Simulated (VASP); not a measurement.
# VW7O24 (a cell with a defect) in VASP: further runs, part 2 of 2

VASP 6.6.1. Earlier steps stand in the parts before.

### Step 3. Electric field gradients, PBE

File INCAR:

```
ALGO = Fast ; EDIFF = 1E-8
ENCUT = 520 ; GGA = PE
ISIF = 2 ; ISMEAR = -1
LASPH = T ; LCHARG = F
LEFG = T ; LREAL = Auto
LWAVE = F ; NBANDS = 150
NELECT = 256.0 ; NELM = 100
PREC = Accurate ; SIGMA = 0.01
```

File KPOINTS:

```
k-points
0
Gamma
  3 3 3
```

File POSCAR:

```
VW7O24
1.0
    7.6124095000      0.0000000000      0.0000000000
    0.0000000000      7.6124095000      0.0000000000
    0.0000000000      0.0000000000      7.6124095000
V W O
1 7 24
Direct
    0.0000000000      0.0000000000      0.0000000000
    0.0000000000      0.0000000000      0.5000000000
    0.0000000000      0.5000000000      0.0000000000
    0.0000000000      0.5000000000      0.5000000000
    0.5000000000      0.0000000000      0.0000000000
    0.5000000000      0.0000000000      0.5000000000
    0.5000000000      0.5000000000      0.0000000000
    0.5000000000      0.5000000000      0.5000000000
    0.0000000000      0.0000000000      0.2500000000
    0.0000000000      0.0000000000      0.7500000000
    0.0000000000      0.5000000000      0.2500000000
    0.0000000000      0.5000000000      0.7500000000
    0.5000000000      0.0000000000      0.2500000000
    0.5000000000      0.0000000000      0.7500000000
    0.5000000000      0.5000000000      0.2500000000
    0.5000000000      0.5000000000      0.7500000000
    0.0000000000      0.2500000000      0.0000000000
    0.0000000000      0.2500000000      0.5000000000
    0.0000000000      0.7500000000      0.0000000000
    0.0000000000      0.7500000000      0.5000000000
    0.5000000000      0.2500000000      0.0000000000
    0.5000000000      0.2500000000      0.5000000000
    0.5000000000      0.7500000000      0.0000000000
    0.5000000000      0.7500000000      0.5000000000
    0.2500000000      0.0000000000      0.0000000000
    0.2500000000      0.0000000000      0.5000000000
    0.2500000000      0.5000000000      0.0000000000
    0.2500000000      0.5000000000      0.5000000000
    0.7500000000      0.0000000000      0.0000000000
    0.7500000000      0.0000000000      0.5000000000
    0.7500000000      0.5000000000      0.0000000000
    0.7500000000      0.5000000000      0.5000000000
```

Potentials or basis: VASP PAW PBE potentials, release 64 (V_sv, W_sv, O).

Launch:

```
cat potpaw_PBE.64/V_sv/POTCAR potpaw_PBE.64/W_sv/POTCAR potpaw_PBE.64/O/POTCAR > POTCAR
mpirun -np 1 vasp_std > vasp.out
```

OUTCAR:

```text
EDIFF = 1E-8
   ENCUT = 520
   GGA = PE
   ISIF = 2
   ISMEAR = -1
   LASPH = T
   LREAL = Auto
   NELECT = 256.0
   NELM = 100
   PREC = Accurate

 ion  position               nearest neighbor table
   1  0.000  0.000  0.000-   9 1.90  10 1.90  17 1.90  19 1.90  25 1.90  29 1.90
   2  0.000  0.000  0.500-   9 1.90  10 1.90  18 1.90  20 1.90  26 1.90  30 1.90
   3  0.000  0.500  0.000-  11 1.90  12 1.90  17 1.90  19 1.90  27 1.90  31 1.90
   4  0.000  0.500  0.500-  11 1.90  12 1.90  18 1.90  20 1.90  28 1.90  32 1.90
   5  0.500  0.000  0.000-  13 1.90  14 1.90  21 1.90  23 1.90  25 1.90  29 1.90
   6  0.500  0.000  0.500-  13 1.90  14 1.90  22 1.90  24 1.90  26 1.90  30 1.90
   7  0.500  0.500  0.000-  15 1.90  16 1.90  21 1.90  23 1.90  27 1.90  31 1.90
   8  0.500  0.500  0.500-  15 1.90  16 1.90  22 1.90  24 1.90  28 1.90  32 1.90
   9  0.000  0.000  0.250-   1 1.90   2 1.90
  10  0.000  0.000  0.750-   1 1.90   2 1.90
  11  0.000  0.500  0.250-   3 1.90   4 1.90
  12  0.000  0.500  0.750-   3 1.90   4 1.90
  13  0.500  0.000  0.250-   5 1.90   6 1.90
  14  0.500  0.000  0.750-   5 1.90   6 1.90
[... 16 lines left out ...]
  31  0.750  0.500  0.000-   3 1.90   7 1.90
  32  0.750  0.500  0.500-   4 1.90   8 1.90

  LATTYP: Found a simple cubic cell.
 ALAT       =     7.6124095000

  Lattice vectors:

 A1 = (   7.6124095000,   0.0000000000,   0.0000000000)
 A2 = (   0.0000000000,   7.6124095000,   0.0000000000)
 A3 = (   0.0000000000,   0.0000000000,   7.6124095000)

Analysis of symmetry for initial positions (statically):
=====================================================================
 Subroutine PRICEL returns:
 Original cell was already a primitive cell.

 Routine SETGRP: Setting up the symmetry group for a
 simple cubic supercell.

 Subroutine GETGRP returns: Found 48 space group operations
 (whereof 48 operations were pure point group operations)
 out of a pool of 48 trial point group operations.

The static configuration has the point symmetry O_h .

Analysis of symmetry for dynamics (positions and initial velocities):
=====================================================================
 Subroutine PRICEL returns:
 Original cell was already a primitive cell.

 Routine SETGRP: Setting up the symmetry group for a
 simple cubic supercell.

 Subroutine GETGRP returns: Found 48 space group operations
 (whereof 48 operations were pure point group operations)
 out of a pool of 48 trial point group operations.

The dynamic configuration has the point symmetry O_h .

 Subroutine INISYM returns: Found 48 space group operations
 (whereof 48 operations are pure point group operations),
 and found     1 'primitive' translations

----------------------------------------------------------------------------------------

                                     Primitive cell

  volume of cell :     441.1298

  direct lattice vectors                    reciprocal lattice vectors
[... 159 lines left out ...]
  energy-cutoff  :      520.00
  volume of cell :      441.13
 maximum number of plane-waves:     11884
 NGX is ok and might be reduce to    60
   NGX = 29   NGY = 29   NGZ = 29

 number of electron     256.0000134 magnetization

 Free energy of the ion-electron system (eV)
  ---------------------------------------------------
  ext. energy  EPLUGINS =         0.00000000
  ---------------------------------------------------
  free energy    TOTEN  =      -282.89674526 eV

  energy without entropy =     -282.89674370  energy(sigma->0) =     -282.89674448

 E-fermi :   1.9233     XC(G=0):  -9.6911

 val. band max:        1.8075638205   @ k =   0.0000   0.0000   0.0000
 cond. band min:       2.0372418062   @ k =   0.0000   0.0000   0.0000
 fundamental gap:      0.2296779857
 Fermi energy:         1.9233440275

 k-point     1 :       0.0000    0.0000    0.0000
  band No.  band energies     occupation
      1     -73.6125      2.00000
      2     -73.4542      2.00000
      3     -73.4542      2.00000
      4     -73.4542      2.00000
      5     -73.1861      2.00000
      6     -73.1861      2.00000
[... 561 lines left out ...]
    139       5.0186      0.00000
    140       5.0186      0.00000
 [bands above 140 left out]

------------------------ aborting loop because EDIFF is reached ----------------------------------------

  FORCE on cell =-STRESS in cart. coord.  units (eV):
  Direction    XX          YY          ZZ          XY          YZ          ZX
  --------------------------------------------------------------------------------------
  -------------------------------------------------------------------------------------
  Total       17.4107311     17.4107311     17.4107311     -0.0000000     -0.0000000      0.0000000
  in kB       63.2355302     63.2355302     63.2355302     -0.0000000     -0.0000000      0.0000000
  external PRESSURE =      63.2355302 kB  Pullay stress =       0.0000000 kB

 VOLUME and BASIS-vectors are now :
 -----------------------------------------------------------------------------
  energy-cutoff  :      520.00
  volume of cell :      441.13
      direct lattice vectors                 reciprocal lattice vectors
     7.612409500  0.000000000  0.000000000     0.131364452  0.000000000  0.000000000
     0.000000000  7.612409500  0.000000000     0.000000000  0.131364452  0.000000000
     0.000000000  0.000000000  7.612409500     0.000000000  0.000000000  0.131364452

 POSITION                                       TOTAL-FORCE (eV/Angst)
 -----------------------------------------------------------------------------------
      0.00000      0.00000      0.00000        -0.000000     -0.000000     -0.000000
      0.00000      0.00000      3.80620        -0.000000     -0.000000     -0.000000
      0.00000      3.80620      0.00000        -0.000000     -0.000000     -0.000000
      0.00000      3.80620      3.80620        -0.000000     -0.000000     -0.000000
      3.80620      0.00000      0.00000        -0.000000     -0.000000     -0.000000
      3.80620      0.00000      3.80620        -0.000000     -0.000000     -0.000000
[... 24 lines left out ...]
      5.70931      3.80620      0.00000        -0.520930     -0.000000     -0.000000
      5.70931      3.80620      3.80620        -0.226648     -0.000000     -0.000000
 -----------------------------------------------------------------------------------
    total drift:                                0.000000     -0.000000     -0.000000

  FREE ENERGIE OF THE ION-ELECTRON SYSTEM (eV)
  ---------------------------------------------------
  free  energy   TOTEN  =      -282.8967452636 eV

  energy  without entropy=     -282.8967436993  energy(sigma->0) =     -282.89674448

 Electric field gradients (V/A^2)
---------------------------------------------------------------------
 ion       V_xx      V_yy      V_zz      V_xy      V_xz      V_yz
---------------------------------------------------------------------
   1      -0.000    -0.000    -0.000    -0.000     0.000     0.000
   2      11.538    11.538   -23.076     0.000    -0.000    -0.000
   3      11.538   -23.076    11.538    -0.000     0.000    -0.000
   4      26.904   -13.452   -13.452    -0.000    -0.000     0.000
   5     -23.076    11.538    11.538    -0.000    -0.000     0.000
   6     -13.452    26.904   -13.452    -0.000     0.000    -0.000
[... 24 lines left out ...]
  31      30.132   -23.865    -6.266     0.000    -0.000    -0.000
  32      29.978   -14.989   -14.989     0.000     0.000     0.000
---------------------------------------------------------------------

 Electric field gradients after diagonalization (V/A^2)
 (convention: |V_zz| > |V_xx| > |V_yy|)
----------------------------------------------------------------------
 ion       V_xx      V_yy      V_zz     asymmetry (V_yy - V_xx)/ V_zz
----------------------------------------------------------------------
   1      -0.000    -0.000    -0.000      -0.649
   2      11.538    11.538   -23.076       0.000
   3      11.538    11.538   -23.076       0.000
   4     -13.452   -13.452    26.904       0.000
   5      11.538    11.538   -23.076       0.000
   6     -13.452   -13.452    26.904       0.000
[... 24 lines left out ...]
  31     -23.865    -6.266    30.132       0.584
  32     -14.989   -14.989    29.978       0.000
----------------------------------------------------------------------

           NMR quadrupolar parameters

 Cq : quadrupolar parameter    Cq=e*Q*V_zz/h
 eta: asymmetry parameters     (V_yy - V_xx)/ V_zz
 Q  : nuclear electric quadrupole moment in mb (millibarn)
----------------------------------------------------------------------
 ion       Cq(MHz)       eta       Q (mb)
----------------------------------------------------------------------
   1      -0.000      -0.649       1.000
   2      -0.056       0.000       1.000
   3      -0.056       0.000       1.000
   4       0.065       0.000       1.000
   5      -0.056       0.000       1.000
   6       0.065       0.000       1.000
[... 24 lines left out ...]
  31       0.073       0.584       1.000
  32       0.072       0.000       1.000
----------------------------------------------------------------------
```

Run time: 9.2 min. Hardware: 1 thread of Intel Xeon 6975P-C (Granite Rapids), shared host; peak memory 0.59 GiB.

What came out:

| Quantity | Value |
| --- | --- |
| Free energy | -282.8967 eV |
| Largest force | 0.521 eV/Å |
| Band gap on the k mesh | 0.23 eV, direct |

Forces in eV/Å, atoms in the order of the input:
```
V    0.000  0.000  0.000
W    0.000  0.000  0.000
W    0.000  0.000  0.000
W    0.000  0.000  0.000
W    0.000  0.000  0.000
W    0.000  0.000  0.000
W    0.000  0.000  0.000
W    0.000  0.000  0.000
O    0.000  0.000 -0.421
O    0.000  0.000  0.421
O    0.000  0.000  0.521
O    0.000  0.000 -0.521
O    0.000  0.000  0.521
O    0.000  0.000 -0.521
O    0.000  0.000  0.227
O    0.000  0.000 -0.227
O    0.000 -0.421  0.000
O    0.000  0.521  0.000
O    0.000  0.421  0.000
O    0.000 -0.521  0.000
O    0.000  0.521  0.000
O    0.000  0.227  0.000
O    0.000 -0.521  0.000
O    0.000 -0.227  0.000
O   -0.421  0.000  0.000
O    0.521  0.000  0.000
O    0.521  0.000  0.000
O    0.227  0.000  0.000
O    0.421  0.000  0.000
O   -0.521  0.000  0.000
O   -0.521  0.000  0.000
O   -0.227  0.000  0.000
```

Levels at points of the mesh, in eV from the valence-band top:
| k point | band 125 | band 126 | band 127 | band 128 | band 129 | band 130 | band 131 | band 132 |
| --- | --- | --- | --- | --- | --- | --- | --- | --- |
| (0.00, 0.00, 0.00) | -0.45 | 0.00 | 0.00 | 0.00 | 0.23 | 0.23 | 0.23 | 0.36 |

Electric field gradients, principal values (V/Å²):
```tsv
atom	Vxx	Vyy	Vzz
1 V	0.000	0.000	0.000
2 W	11.538	11.538	-23.076
3 W	11.538	11.538	-23.076
4 W	-13.452	-13.452	26.904
5 W	11.538	11.538	-23.076
6 W	-13.452	-13.452	26.904
7 W	-13.452	-13.452	26.904
8 W	0.000	0.000	0.000
9 O	-15.762	-15.762	31.524
10 O	-15.762	-15.762	31.524
11 O	-6.266	-23.865	30.132
12 O	-6.266	-23.865	30.132
13 O	-6.266	-23.865	30.132
14 O	-6.266	-23.865	30.132
15 O	-14.989	-14.989	29.978
16 O	-14.989	-14.989	29.978
17 O	-15.762	-15.762	31.524
18 O	-6.266	-23.865	30.132
19 O	-15.762	-15.762	31.524
20 O	-6.266	-23.865	30.132
21 O	-6.266	-23.865	30.132
22 O	-14.989	-14.989	29.978
23 O	-6.266	-23.865	30.132
24 O	-14.989	-14.989	29.978
25 O	-15.762	-15.762	31.524
26 O	-6.266	-23.865	30.132
27 O	-6.266	-23.865	30.132
28 O	-14.989	-14.989	29.978
29 O	-15.762	-15.762	31.524
30 O	-6.266	-23.865	30.132
31 O	-6.266	-23.865	30.132
32 O	-14.989	-14.989	29.978
```

Caveat: the cell carries a net charge on a neutralising background, which shifts energy and pressure; the cell is charged against a uniform background, so pressure and absolute levels hang on convention; spin-orbit coupling is left out, which moves the levels of the heavy elements.
